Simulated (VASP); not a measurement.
# K6Na3H7 (a cell with a defect) in VASP: single point with PBEsol

Aim: the single point of K6Na3H7 (a cell with a defect) with PBEsol.

Everything below comes from runs of VASP 6.6.1. Logs are shortened: lines on timing, memory, paths and dates and some standing lists are left out, and cuts for length are marked.

### Step 1. The cell of the first run

The cell holds a defect, 16 atoms: a = 11.047 Å, b = 5.523 Å, c = 5.523 Å, α = 90.00°, β = 90.00°, γ = 90.00°.

### Step 2. Single point, PBEsol

INCAR reads:

```
SYSTEM = K6Na3H7
  PREC = Accurate
  ENCUT = 400
  EDIFF = 1E-6
  ISMEAR = 0
  SIGMA = 0.05
  LREAL = .False.
  LASPH = .True.
  NELM = 120
  ALGO = Normal
  ISIF = 2
  LWAVE = .False.
  LCHARG = .True.
  GGA = PS
  LELF = .True.
  LVHAR = .True.
  NELECT = 80.0
  NBANDS = 55
  GGA_COMPAT = .False.
```

KPOINTS reads:

```
regular mesh
0
Gamma
  1 2 2
  0 0 0
```

POSCAR reads:

```
K6Na3H7
1.0
   11.0469820000      0.0000000000      0.0000000000
    0.0000000000      5.5234910000      0.0000000000
    0.0000000000      0.0000000000      5.5234910000
K Na H
6 3 7
Direct
    0.0000000000      0.0000000000      0.5000000000
    0.0000000000      0.5000000000      0.0000000000
    0.2500000000      0.0000000000      0.0000000000
    0.5000000000      0.0000000000      0.5000000000
    0.5000000000      0.5000000000      0.0000000000
    0.7500000000      0.0000000000      0.0000000000
    0.2500000000      0.5000000000      0.5000000000
    0.0000000000      0.0000000000      0.0000000000
    0.7500000000      0.5000000000      0.5000000000
    0.2500000000      0.5000000000      0.0000000000
    0.2500000000      0.0000000000      0.5000000000
    0.0000000000      0.5000000000      0.5000000000
    0.5000000000      0.0000000000      0.0000000000
    0.7500000000      0.5000000000      0.0000000000
    0.7500000000      0.0000000000      0.5000000000
    0.5000000000      0.5000000000      0.5000000000
```

Potentials or basis: VASP PAW PBE potentials, release 64 (K_sv, Na_pv, H).

The run is started by

```
$ cat potpaw_PBE.64/K_sv/POTCAR potpaw_PBE.64/Na_pv/POTCAR potpaw_PBE.64/H/POTCAR > POTCAR
$ mpirun -np 1 vasp_std > vasp.out
```

OUTCAR:

```text
SYSTEM = K6Na3H7
   PREC = Accurate
   ENCUT = 400
   EDIFF = 1E-6
   ISMEAR = 0
   LREAL = .False.
   LASPH = .True.
   NELM = 120
   ISIF = 2
   GGA = PS
   NELECT = 80.0

 ion  position               nearest neighbor table
   1  0.000  0.000  0.500-   8 2.76   8 2.76
   2  0.000  0.500  0.000-   8 2.76   8 2.76
   3  0.250  0.000  0.000-   8 2.76
   4  0.500  0.000  0.500-
   5  0.500  0.500  0.000-
   6  0.750  0.000  0.000-   8 2.76
   7  0.250  0.500  0.500-
   8  0.000  0.000  0.000-   1 2.76   2 2.76   3 2.76   6 2.76   1 2.76   2 2.76
   9  0.750  0.500  0.500-
  10  0.250  0.500  0.000-
  11  0.250  0.000  0.500-
  12  0.000  0.500  0.500-
  13  0.500  0.000  0.000-
  14  0.750  0.500  0.000-
  15  0.750  0.000  0.500-
  16  0.500  0.500  0.500-

  LATTYP: Found a simple tetragonal cell.
 ALAT       =     5.5234910000
 C/A-ratio  =     2.0000000000

  Lattice vectors:

 A1 = (   0.0000000000,   5.5234910000,   0.0000000000)
 A2 = (   0.0000000000,   0.0000000000,   5.5234910000)
 A3 = (  11.0469820000,   0.0000000000,   0.0000000000)

Analysis of symmetry for initial positions (statically):
=====================================================================
 Subroutine PRICEL returns:
 Original cell was already a primitive cell.

 Routine SETGRP: Setting up the symmetry group for a
 simple tetragonal supercell.

 Subroutine GETGRP returns: Found 16 space group operations
 (whereof 16 operations were pure point group operations)
 out of a pool of 16 trial point group operations.

The static configuration has the point symmetry D_4h.

Analysis of symmetry for dynamics (positions and initial velocities):
=====================================================================
 Subroutine PRICEL returns:
 Original cell was already a primitive cell.

 Routine SETGRP: Setting up the symmetry group for a
 simple tetragonal supercell.

 Subroutine GETGRP returns: Found 16 space group operations
 (whereof 16 operations were pure point group operations)
 out of a pool of 16 trial point group operations.

[... 103 lines left out ...]
   LASPH  =      T    aspherical Exc in radial PAW
   ENCUT  =  400.0 eV  29.40 Ry    5.42 a.u.  18.01  9.01  9.01*2*pi/ulx,y,z
   NELM   =    120;   NELMIN=  2; NELMDL= -5     # of ELM steps
   EDIFF  = 0.1E-05   stopping-criterion for ELM
   LREAL  =      F    real-space projection
   EDIFFG = 0.1E-04   stopping-criterion for IOM
   NSW    =      0    number of steps for IOM
   IBRION =     -1    ionic relax: 0-MD 1-quasi-New 2-CG
   NFREE  =      0    steps in history (QN), initial steepest desc. (CG)
   ISIF   =      2    stress and relaxation
   ISYM   =      2    0-nonsym 1-usesym 2-fastsym
   POTIM  = 0.5000    time-step for ionic-motion
   TEBEG  =    0.0;   TEEND  =   0.0 temperature during run
   PSTRESS=    0.0 pullay stress
   NELECT =      80.0000    total number of electrons
   NUPDOWN=      -1.0000    fix difference up-down
   EMIN   =  10.00;   EMAX   =-10.00  energy-range for DOS
   EFERMI =   0.00;   METHOD = LEGACY
   ISMEAR =     0;   SIGMA  =   0.05  broadening in eV -4-tet -1-fermi 0-gaus
   EFERMI_NEDOS =   21; number of points for ismear=-14 and -15
   IALGO  =     38    algorithm
   IMIX   =      4    mixing-type and parameters
     AMIX     =   0.40;   BMIX     =  1.00
     AMIX_MAG =   1.60;   BMIX_MAG =  1.00
  volume/ion in A,a.u.               =      21.06       142.15
  Fermi-wavevector in a.u.,A,eV,Ry     =   1.013634  1.915491 13.979359  1.027454
  Thomas-Fermi vector in A             =   2.146814
   LORBIT       =      0    0 simple, 1 ext, 2 COOP (PROOUT), +10 PAW based schemes
   GGA     = PS    functional components
   LHFCALC =     F    Hartree Fock is set to
   AEXX    =    0.0000 exact exchange contribution
   IVDW    =     0    specifies the selected vdW correction
   LEPSILON=     F    determine dielectric tensor
   LRPA    =     F    only Hartree local field effects (RPA)
 non-spin polarized calculation
 Gauss-broadening in eV      SIGMA  =   0.05
  energy-cutoff  :      400.00
  volume of cell :      337.03
 maximum number of plane-waves:      6160
   NGX = 37   NGY = 19   NGZ = 19

 number of electron      80.0000072 magnetization

 Free energy of the ion-electron system (eV)
  ---------------------------------------------------
  ext. energy  EPLUGINS =         0.00000000
  ---------------------------------------------------
  free energy    TOTEN  =       -32.89151714 eV

  energy without entropy =      -32.88913642  energy(sigma->0) =      -32.89032678

 E-fermi :  -0.5126     XC(G=0):  -7.3713

 val. band max:       -0.5809415152   @ k =   0.0000   0.5000   0.5000
 cond. band min:      -0.4455472031   @ k =   0.0000   0.0000   0.0000
 fundamental gap:      0.1353943121
 Fermi energy:        -0.5126230559

 k-point     1 :       0.0000    0.0000    0.0000
  band No.  band energies     occupation
      1     -31.5939      2.00000
      2     -31.5610      2.00000
      3     -30.1786      2.00000
      4     -30.1699      2.00000
      5     -28.7646      2.00000
      6     -28.7339      2.00000
[... 154 lines left out ...]
     51       4.3648      0.00000
     52       4.4938      0.00000
 [bands above 52 left out]

------------------------ aborting loop because EDIFF is reached ----------------------------------------

  FORCE on cell =-STRESS in cart. coord.  units (eV):
  Direction    XX          YY          ZZ          XY          YZ          ZX
  --------------------------------------------------------------------------------------
  -------------------------------------------------------------------------------------
  Total       -6.3312039     -3.1818408     -3.1818408      0.0000000      0.0000000      0.0000000
  in kB      -30.0971890    -15.1257906    -15.1257906      0.0000000      0.0000000      0.0000000
  external PRESSURE =     -20.1162567 kB  Pullay stress =       0.0000000 kB

 VOLUME and BASIS-vectors are now :
 -----------------------------------------------------------------------------
  energy-cutoff  :      400.00
  volume of cell :      337.03
      direct lattice vectors                 reciprocal lattice vectors
    11.046982000  0.000000000  0.000000000     0.090522461  0.000000000  0.000000000
     0.000000000  5.523491000  0.000000000     0.000000000  0.181044922  0.000000000
     0.000000000  0.000000000  5.523491000     0.000000000  0.000000000  0.181044922

 POSITION                                       TOTAL-FORCE (eV/Angst)
 -----------------------------------------------------------------------------------
      0.00000      0.00000      2.76175         0.000000     -0.000000     -0.000000
      0.00000      2.76175      0.00000         0.000000     -0.000000     -0.000000
      2.76175      0.00000      0.00000         1.666447     -0.000000     -0.000000
      5.52349      0.00000      2.76175         0.000000     -0.000000     -0.000000
      5.52349      2.76175      0.00000         0.000000     -0.000000     -0.000000
      8.28524      0.00000      0.00000        -1.666447     -0.000000      0.000000
[... 8 lines left out ...]
      8.28524      0.00000      2.76175         0.609493     -0.000000      0.000000
      5.52349      2.76175      2.76175         0.000000     -0.000000     -0.000000
 -----------------------------------------------------------------------------------
    total drift:                                0.000000      0.000000      0.000000

  FREE ENERGIE OF THE ION-ELECTRON SYSTEM (eV)
  ---------------------------------------------------
  free  energy   TOTEN  =       -32.8915171370 eV

  energy  without entropy=      -32.8891364177  energy(sigma->0) =      -32.89032678
```

stdout:

```text
POSCAR found type information on POSCAR K NaH
 POSCAR found :  3 types and      16 ions
 scaLAPACK will be used
 -----------------------------------------------------------------------------
|                                                                             |
|                                                                             |
|     You enforced a specific xc type in the INCAR file but a different       |
|     I HOPE YOU KNOW WHAT YOU ARE DOING!                                     |
|                                                                             |
 -----------------------------------------------------------------------------

 LDA part: xc-table for (Slater+PW92), standard interpolation
 POSCAR, INCAR and KPOINTS ok, starting setup
 FFT: planning ... GRIDC
 FFT: planning ... GRID_SOFT
 FFT: planning ... GRID
 WAVECAR not read
 entering main loop
 the old and the new charge density differ
 old charge density:    82.00000 new   80.00001
    0.108E+01
```

Run time: 46 s. Hardware: 1 thread of Intel Xeon 6975P-C (Granite Rapids), shared host; peak memory 0.3 GiB.

What came out:

```
Free energy   : -32.8915 eV
Largest force : 1.666 eV/Å
```

Forces on the atoms (eV/Å):
```
K    0.000  0.000  0.000
K    0.000  0.000  0.000
K    1.666  0.000  0.000
K    0.000  0.000  0.000
K    0.000  0.000  0.000
K   -1.666  0.000  0.000
Na   0.313  0.000  0.000
Na   0.000  0.000  0.000
Na  -0.313  0.000  0.000
H   -0.609  0.000  0.000
H   -0.609  0.000  0.000
H    0.000  0.000  0.000
H    0.000  0.000  0.000
H    0.609  0.000  0.000
H    0.609  0.000  0.000
H    0.000  0.000  0.000
```

Caveat: the k points lie up to 0.57 Å⁻¹ apart; the cell carries a net charge on a neutralising background, which shifts energy and pressure; the cell is charged against a uniform background, so pressure and absolute levels hang on convention; the PAW data sets were made with another functional, which shifts forces and pressure a little.
